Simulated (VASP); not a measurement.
**From VASP inputs to the unnamed code: SrCd₂Sb₂ (strained measured structure)**

INCAR

```
NELM = 120
LASPH = .TRUE.
PREC = Accurate
ISIF = 2
GGA = PE
NSW = 0
ISMEAR = -1
IBRION = -1
LCHARG = .FALSE.
SIGMA = 0.02
LREAL = .FALSE.
EDIFF = 1E-7
LWAVE = .FALSE.
NBANDS = 30
ENCUT = 520
```

KPOINTS

```
KPOINTS created by Atomic Simulation Environment
0
Gamma
6 6 4
0 0 0
```

KPOINTS_OPT

```
special points
7
Reciprocal
0.0000000000 0.0000000000 0.0000000000 1
0.5000000000 0.0000000000 0.0000000000 1
0.3333333333 0.3333333333 0.0000000000 1
0.0000000000 0.0000000000 0.5000000000 1
0.5000000000 0.0000000000 0.5000000000 1
0.3333333333 0.3333333333 0.5000000000 1
0.0000000000 0.0000000000 0.1000000000 1
```

POSCAR

```
Sr Cd Sb
 1.0000000000000000
     4.4707322889999999    0.0000000000000000    0.0000000000000000
    -2.2353661444999999    4.1149619893000002    0.0000000000000000
     0.0000000000000000    0.0000000000000000    7.8755667294000000
 Sr  Cd  Sb
   1   2   2
Cartesian
 -0.0000000000000000  0.0000000000000000 -0.0000000000000000
 -0.0000000000000001  2.8407651023296592  4.9292836713513282
  2.2353661444999995  1.2741968869703411  2.9462830580486714
 -0.0000000000000003  2.6990148896550421  1.9653897637720930
  2.2353661444999995  1.4159470996449575  5.9101769656279046
```

VASP ran with the recommended PBE PAW datasets (44 valence electrons in the cell).

Translate these files to an unnamed-code input.



```yaml
crystal:
  lattice:
    - [4.470732289, 0.0, 0.0]
    - [-2.2353661445, 4.1149619893, 0.0]
    - [0.0, 0.0, 7.8755667294]
  atoms:
    - { symbol: Sr, position: [0.0, 0.0, 0.0] }
    - { symbol: Cd, position: [0.3451751328, 0.6903502656, 0.6258957407] }
    - { symbol: Cd, position: [0.6548248672, 0.3096497344, 0.3741042593] }
    - { symbol: Sb, position: [0.3279513756, 0.6559027511, 0.2495553439] }
    - { symbol: Sb, position: [0.6720486244, 0.3440972489, 0.7504446561] }
kpoints:
  mp_grid: { grid: [6, 6, 4] }
  band_path:
    path:
      - [0.0, 0.0, 0.0]
      - [0.5, 0.0, 0.0]
      - [0.3333333333, 0.3333333333, 0.0]
      - [0.0, 0.0, 0.5]
      - [0.5, 0.0, 0.5]
      - [0.3333333333, 0.3333333333, 0.5]
      - [0.0, 0.0, 0.1]
    npoints: 1
hamiltonian:
  xc: pbe
scf:
  occupations: { method: fermi_dirac, width: 0.02 }
  n_extra_bands: 5
output:
  forces: true
  stress: true
  eigenvalues: true
  write_density: true
  write_potential: true
  elf: true
  volumetric_format: npy
```

Other inputs would serve too.

```csv
,VASP,unnamed code
gap between bands v and c,0.06 eV,0.08 eV
least direct gap,0.20 eV,0.22 eV
pressure,4.1 GPa,3.9 GPa
largest force,0.16 eV/Å,0.15 eV/Å
```

The two codes use different PAW datasets and cutoffs. VASP's cell holds 44 valence electrons and the unnamed code's 80. The unnamed code's stress includes a Pulay correction; VASP's doesn't.

Run time: the PBE single point behind this (5 atoms in its input) took 3.9 min of wall time on one MPI rank of Intel Xeon Platinum 8488C. The command was `mpirun -np 1 vasp_std`. The host was shared with other jobs.
